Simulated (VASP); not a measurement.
# Ga2I3 (P2_1/c) in VASP: single point with PBEsol

Aim: the single point of Ga2I3 with PBEsol.

All numbers are computed with VASP 6.6.1; they aren't measurements. Logs are shortened: lines on timing, memory, paths and dates and some standing lists are left out, and cuts for length are marked.

## (1) The cell of the first run

The structure is monoclinic, space group P2_1/c (No. 14). The conventional cell has a = 7.595 Å, b = 8.324 Å, c = 13.577 Å, α = 90.00°, β = 122.47°, γ = 90.00°. Ga (site symmetry 1) has 1 Ga at 2.39 Å and 3 I at 2.60 to 2.63 Å within 3.2 Å. Within 4.3 Å of Ga (site symmetry 1) lie 7 I at 3.20 to 4.16 Å and 2 Ga at 3.96 to 4.28 Å. Within 3.4 Å of I (site symmetry 1) lie 3 Ga at 2.60 to 3.38 Å. Within 3.5 Å of I (site symmetry 1) lie 3 Ga at 2.63 to 3.33 Å. Within 3.4 Å of I (site symmetry 1) lie 3 Ga at 2.60 to 3.39 Å.

## (2) Single point, PBEsol

INCAR

```
SYSTEM = Ga2I3
  PREC = Accurate
  ENCUT = 520
  EDIFF = 1E-6
  ISMEAR = -1
  SIGMA = 0.01
  LREAL = Auto
  LASPH = .True.
  NELM = 60
  ALGO = Normal
  ISIF = 2
  LWAVE = .False.
  LCHARG = .True.
  GGA = PS
  LVHAR = .True.
  NBANDS = 110
  KPAR = 4
```

KPOINTS

```
regular mesh
0
Gamma
  4 3 3
  0 0 0
```

POSCAR

```
Ga2I3
1.0
    7.5945387626      0.0000000000     -0.0203668924
    0.0000000000      8.3240797000      0.0000000000
   -7.2584253564      0.0000000000     11.4733245998
Ga I
8 12
Direct
    0.1276805810      0.4017706629      0.5611112161
    0.7381717160      0.1161436515      0.2003602059
    0.2618282840      0.6161436515      0.2996397941
    0.1276805810      0.0982293371      0.0611112161
    0.8723194190      0.9017706629      0.9388887839
    0.2618282840      0.8838563485      0.7996397941
    0.7381717160      0.3838563485      0.7003602059
    0.8723194190      0.5982293371      0.4388887839
    0.4144961702      0.9798222247      0.2622463993
    0.5855038298      0.4798222247      0.2377536007
    0.6829937332      0.7063431997      0.5403972218
    0.6829937332      0.7936568003      0.0403972218
    0.4144961702      0.5201777753      0.7622463993
    0.9501431179      0.3409430200      0.0946252714
    0.5855038298      0.0201777753      0.7377536007
    0.0498568821      0.8409430200      0.4053747286
    0.9501431179      0.1590569800      0.5946252714
    0.3170062668      0.2936568003      0.4596027782
    0.3170062668      0.2063431997      0.9596027782
    0.0498568821      0.6590569800      0.9053747286
```

Potentials or basis: VASP PAW PBE potentials, release 64 (Ga_d, I).

On the command line:

```console
> cat potpaw_PBE.64/Ga_d/POTCAR potpaw_PBE.64/I/POTCAR > POTCAR
> mpirun -np 4 vasp_std > vasp.out
```

OUTCAR:

```text
SYSTEM = Ga2I3
   PREC = Accurate
   ENCUT = 520
   EDIFF = 1E-6
   ISMEAR = -1
   LREAL = Auto
   LASPH = .True.
   NELM = 60
   ISIF = 2
   GGA = PS

 ion  position               nearest neighbor table
   1  0.128  0.402  0.561-   8 2.39  17 2.60  13 2.60  18 2.63
   2  0.738  0.116  0.200-  19 3.20   9 3.20
   3  0.262  0.616  0.300-  11 3.20  10 3.20
   4  0.128  0.098  0.061-   5 2.39  14 2.60   9 2.60  19 2.63
   5  0.872  0.902  0.939-   4 2.39  20 2.60  15 2.60  12 2.63
   6  0.262  0.884  0.800-  12 3.20  15 3.20
   7  0.738  0.384  0.700-  18 3.20  13 3.20
   8  0.872  0.598  0.439-   1 2.39  16 2.60  10 2.60  11 2.63
   9  0.414  0.980  0.262-   4 2.60   2 3.20
  10  0.586  0.480  0.238-   8 2.60   3 3.20
  11  0.683  0.706  0.540-   8 2.63   3 3.20
  12  0.683  0.794  0.040-   5 2.63   6 3.20
  13  0.414  0.520  0.762-   1 2.60   7 3.20
  14  0.950  0.341  0.095-   4 2.60
  15  0.586  0.020  0.738-   5 2.60   6 3.20
  16  0.050  0.841  0.405-   8 2.60
  17  0.950  0.159  0.595-   1 2.60
  18  0.317  0.294  0.460-   1 2.63   7 3.20
  19  0.317  0.206  0.960-   4 2.63   2 3.20
  20  0.050  0.659  0.905-   5 2.60

  LATTYP: Found a simple monoclinic cell.
 ALAT       =     7.5945660723
 B/A-ratio  =     1.0960573153
 C/A-ratio  =     1.5086956315
 COS(beta)  =    -0.0266539490

  Lattice vectors:

 A1 = (   7.5945387626,   0.0000000000,  -0.0203668924)
 A2 = (   0.0000000000,  -8.3240797000,   0.0000000000)
 A3 = (  -0.3361134062,   0.0000000000, -11.4529577074)

Analysis of symmetry for initial positions (statically):
=====================================================================
 Subroutine PRICEL returns:
 Original cell was already a primitive cell.

 Routine SETGRP: Setting up the symmetry group for a
 simple monoclinic supercell.

 Subroutine GETGRP returns: Found  4 space group operations
 (whereof  2 operations were pure point group operations)
 out of a pool of  4 trial point group operations.

The static configuration has the point symmetry S_2 .
 The point group associated with its full space group is C_2h.

Analysis of symmetry for dynamics (positions and initial velocities):
=====================================================================
 Subroutine PRICEL returns:
 Original cell was already a primitive cell.

 Routine SETGRP: Setting up the symmetry group for a
 simple monoclinic supercell.

 Subroutine GETGRP returns: Found  4 space group operations
 (whereof  2 operations were pure point group operations)
 out of a pool of  4 trial point group operations.

The dynamic configuration has the point symmetry S_2 .
 The point group associated with its full space group is C_2h.

 Subroutine INISYM returns: Found  4 space group operations
 (whereof  2 operations are pure point group operations),
 and found     1 'primitive' translations

----------------------------------------------------------------------------------------

                                     Primitive cell

  volume of cell :     724.0849

  direct lattice vectors                    reciprocal lattice vectors
     7.594538763  0.000000000 -0.020366892     0.131897341  0.000000000  0.083442859
     0.000000000  8.324079700  0.000000000     0.000000000  0.120133400  0.000000000
    -7.258425356  0.000000000 11.473324600     0.000234138  0.000000000  0.087306819

  length of vectors
     7.594566072  8.324079700 13.576520763     0.156075685  0.120133400  0.087307133

  position of ions in fractional coordinates (direct lattice)
     0.127680581  0.401770663  0.561111216
     0.738171716  0.116143652  0.200360206
     0.261828284  0.616143652  0.299639794
     0.127680581  0.098229337  0.061111216
     0.872319419  0.901770663  0.938888784
     0.261828284  0.883856348  0.799639794
[... 12 lines left out ...]
     0.317006267  0.206343200  0.959602778
     0.049856882  0.659056980  0.905374729

  ion indices of the primitive-cell ions
   primitive index   ion index
                 1           1
                 2           2
                 3           3
                 4           4
                 5           5
                 6           6
[... 12 lines left out ...]
                19          19
                20          20

----------------------------------------------------------------------------------------

 KPOINTS: regular mesh

Automatic generation of k-mesh.
 Grid dimensions read from file:
 generate k-points for:    4    3    3

 Generating k-lattice:

  Cartesian coordinates                     Fractional coordinates (reciprocal lattice)
     0.032974335  0.000000000  0.020860715     0.250000000  0.000000000 -0.000000000
     0.000000000  0.040044467  0.000000000     0.000000000  0.333333333  0.000000000
     0.000078046  0.000000000  0.029102273    -0.000000000  0.000000000  0.333333333

  Length of vectors
     0.039018921  0.040044467  0.029102378

  Shift w.r.t. Gamma in fractional coordinates (k-lattice)
     0.000000000  0.000000000  0.000000000

 Subroutine IBZKPT returns following result:
 ===========================================

 Found     14 irreducible k-points:

 Following reciprocal coordinates:
            Coordinates               Weight
  0.000000  0.000000  0.000000      1.000000
  0.250000  0.000000  0.000000      2.000000
  0.500000  0.000000  0.000000      1.000000
  0.000000  0.333333  0.000000      2.000000
  0.250000  0.333333  0.000000      4.000000
  0.500000  0.333333  0.000000      2.000000
 -0.000000  0.000000  0.333333      2.000000
  0.250000  0.000000  0.333333      2.000000
  0.500000  0.000000  0.333333      2.000000
 -0.250000  0.000000  0.333333      2.000000
 -0.000000  0.333333  0.333333      4.000000
  0.250000  0.333333  0.333333      4.000000
  0.500000  0.333333  0.333333      4.000000
 -0.250000  0.333333  0.333333      4.000000
   k-points           NKPTS =     14   k-points in BZ     NKDIM =     14   number of bands    NBANDS=    110
   number of dos      NEDOS =    301   number of ions     NIONS =     20
   total plane-waves  NPLWV = 387072
   dimension x,y,z NGX =    56 NGY =   64 NGZ =  108
   dimension x,y,z NGXF=   112 NGYF=  128 NGZF=  216
   ions per type =               8  12
   NGX,Y,Z   is equivalent  to a cutoff of  12.26, 12.78, 13.22 a.u.
   NGXF,Y,Z  is equivalent  to a cutoff of  24.52, 25.56, 26.45 a.u.
 SYSTEM =  Ga2I3
   PREC   = accura    normal or accurate (medium, high low for compatibility)
   ISTART =      0    job   : 0-new  1-cont  2-samecut
   ICHARG =      2    charge: 1-file 2-atom 10-const
   ISPIN  =      1    spin polarized calculation?
   LNONCOLLINEAR =      F non collinear calculations
   LSORBIT =      F    spin-orbit coupling
   LASPH  =      T    aspherical Exc in radial PAW
   ENCUT  =  520.0 eV  38.22 Ry    6.18 a.u.  14.12 15.48 25.24*2*pi/ulx,y,z
   NELM   =     60;   NELMIN=  2; NELMDL= -5     # of ELM steps
   EDIFF  = 0.1E-05   stopping-criterion for ELM
   LREAL  =      T    real-space projection
   EDIFFG = 0.1E-04   stopping-criterion for IOM
   NSW    =      0    number of steps for IOM
   IBRION =     -1    ionic relax: 0-MD 1-quasi-New 2-CG
   NFREE  =      0    steps in history (QN), initial steepest desc. (CG)
   ISIF   =      2    stress and relaxation
   ISYM   =      2    0-nonsym 1-usesym 2-fastsym
   POTIM  = 0.5000    time-step for ionic-motion
   TEBEG  =    0.0;   TEEND  =   0.0 temperature during run
   PSTRESS=    0.0 pullay stress
   NELECT =     188.0000    total number of electrons
   NUPDOWN=      -1.0000    fix difference up-down
   EMIN   =  10.00;   EMAX   =-10.00  energy-range for DOS
   EFERMI =   0.00;   METHOD = LEGACY
   ISMEAR =    -1;   SIGMA  =   0.01  broadening in eV -4-tet -1-fermi 0-gaus
   EFERMI_NEDOS =   21; number of points for ismear=-14 and -15
   IALGO  =     38    algorithm
   IMIX   =      4    mixing-type and parameters
     AMIX     =   0.40;   BMIX     =  1.00
     AMIX_MAG =   1.60;   BMIX_MAG =  1.00
  volume/ion in A,a.u.               =      36.20       244.32
  Fermi-wavevector in a.u.,A,eV,Ry     =   1.044394  1.973618 14.840670  1.090758
  Thomas-Fermi vector in A             =   2.179145
   LORBIT       =      0    0 simple, 1 ext, 2 COOP (PROOUT), +10 PAW based schemes
   GGA     = PS    functional components
   LHFCALC =     F    Hartree Fock is set to
   AEXX    =    0.0000 exact exchange contribution
   IVDW    =     0    specifies the selected vdW correction
   LEPSILON=     F    determine dielectric tensor
   LRPA    =     F    only Hartree local field effects (RPA)
 non-spin polarized calculation
  energy-cutoff  :      520.00
  volume of cell :      724.08
 maximum number of plane-waves:     19546
   NGX = 29   NGY = 31   NGZ = 51

 number of electron     188.0000010 magnetization

 Free energy of the ion-electron system (eV)
  ---------------------------------------------------
  ext. energy  EPLUGINS =         0.00000000
  ---------------------------------------------------
  free energy    TOTEN  =       -55.41511480 eV

  energy without entropy =      -55.41511480  energy(sigma->0) =      -55.41511480

 E-fermi :   2.6281     XC(G=0):  -8.4638

 val. band max:        2.4190387202   @ k =   0.0000   0.3333   0.0000
 cond. band min:       4.4872488529   @ k =   0.0000   0.0000   0.0000
 fundamental gap:      2.0682101327
 Fermi energy:         2.6281023851

 k-point     1 :       0.0000    0.0000    0.0000
  band No.  band energies     occupation
      1     -12.2447      2.00000
      2     -12.2446      2.00000
      3     -12.1418      2.00000
      4     -12.1415      2.00000
      5     -12.1366      2.00000
      6     -12.1361      2.00000
[... 98 lines left out ...]
    105       6.1330      0.00000
    106       6.3242      0.00000

 k-point     2 :       0.2500    0.0000    0.0000
  band No.  band energies     occupation
      1     -12.2446      2.00000
      2     -12.2443      2.00000
      3     -12.1424      2.00000
      4     -12.1414      2.00000
      5     -12.1368      2.00000
      6     -12.1367      2.00000
[... 1300 lines left out ...]
 k-point    14 :      -0.2500    0.3333    0.3333
  band No.  band energies     occupation
      1     -12.2443      2.00000
      2     -12.2443      2.00000
      3     -12.1421      2.00000
      4     -12.1418      2.00000
      5     -12.1371      2.00000
      6     -12.1369      2.00000
[... 98 lines left out ...]
    105       6.1837      0.00000
    106       6.2581      0.00000
 [bands above 106 left out]

------------------------ aborting loop because EDIFF is reached ----------------------------------------

  FORCE on cell =-STRESS in cart. coord.  units (eV):
  Direction    XX          YY          ZZ          XY          YZ          ZX
  --------------------------------------------------------------------------------------
  -------------------------------------------------------------------------------------
  Total        0.1161995      0.0635906      0.0349251      0.0000000      0.0000000     -0.0426172
  in kB        0.2571138      0.1407064      0.0772786      0.0000000      0.0000000     -0.0942989
  external PRESSURE =       0.1583663 kB  Pullay stress =       0.0000000 kB

 VOLUME and BASIS-vectors are now :
 -----------------------------------------------------------------------------
  energy-cutoff  :      520.00
  volume of cell :      724.08
      direct lattice vectors                 reciprocal lattice vectors
     7.594538763  0.000000000 -0.020366892     0.131897341  0.000000000  0.083442859
     0.000000000  8.324079700  0.000000000     0.000000000  0.120133400  0.000000000
    -7.258425356  0.000000000 11.473324600     0.000234138  0.000000000  0.087306819

 POSITION                                       TOTAL-FORCE (eV/Angst)
 -----------------------------------------------------------------------------------
     -3.10311      3.34437      6.43521        -0.010617      0.011421     -0.012301
      4.15177      0.96679      2.28376         0.002405     -0.000755      0.001817
     -0.18645      5.12883      3.43253        -0.002405     -0.000755     -0.001817
      0.52610      0.81767      0.69855        -0.010617     -0.011421     -0.012301
     -0.18999      7.50641     10.75441         0.010617      0.011421      0.012301
     -3.81566      7.35729      9.16919        -0.002405      0.000755     -0.001817
[... 12 lines left out ...]
     -4.55769      1.71762     11.00338         0.005937      0.007672     -0.003457
     -6.19295      5.48604     10.38664        -0.001428     -0.007206     -0.004094
 -----------------------------------------------------------------------------------
    total drift:                                0.000000      0.000000     -0.000000

  FREE ENERGIE OF THE ION-ELECTRON SYSTEM (eV)
  ---------------------------------------------------
  free  energy   TOTEN  =       -55.4151147991 eV

  energy  without entropy=      -55.4151147991  energy(sigma->0) =      -55.41511480
```

It took 9.6 min on 4 MPI ranks of Intel Xeon Platinum 8259CL at 2.50GHz (Skylake/Cascade Lake), shared host; peak memory 1.2 GiB.

Results:

```yaml
Free_energy: -55.4151 eV
Pressure: 0.0 GPa
Largest_force: 0.020 eV/Å
Band_gap_on_the_k_mesh: 2.07 eV (least direct gap 2.09 eV)
```

Forces in eV/Å, atoms in the order of the input:
```
Ga  -0.011  0.011 -0.012
Ga   0.002 -0.001  0.002
Ga  -0.002 -0.001 -0.002
Ga  -0.011 -0.011 -0.012
Ga   0.011  0.011  0.012
Ga  -0.002  0.001 -0.002
Ga   0.002  0.001  0.002
Ga   0.011 -0.011  0.012
I    0.002 -0.002  0.009
I   -0.002 -0.002 -0.009
I   -0.006  0.008  0.003
I   -0.006 -0.008  0.003
I    0.002  0.002  0.009
I    0.001  0.007  0.004
I   -0.002  0.002 -0.009
I   -0.001  0.007 -0.004
I    0.001 -0.007  0.004
I    0.006 -0.008 -0.003
I    0.006  0.008 -0.003
I   -0.001 -0.007 -0.004
```

Caveat: the PAW data sets were made with another functional, which shifts forces and pressure a little; spin-orbit coupling is left out, which moves the levels of the heavy elements.
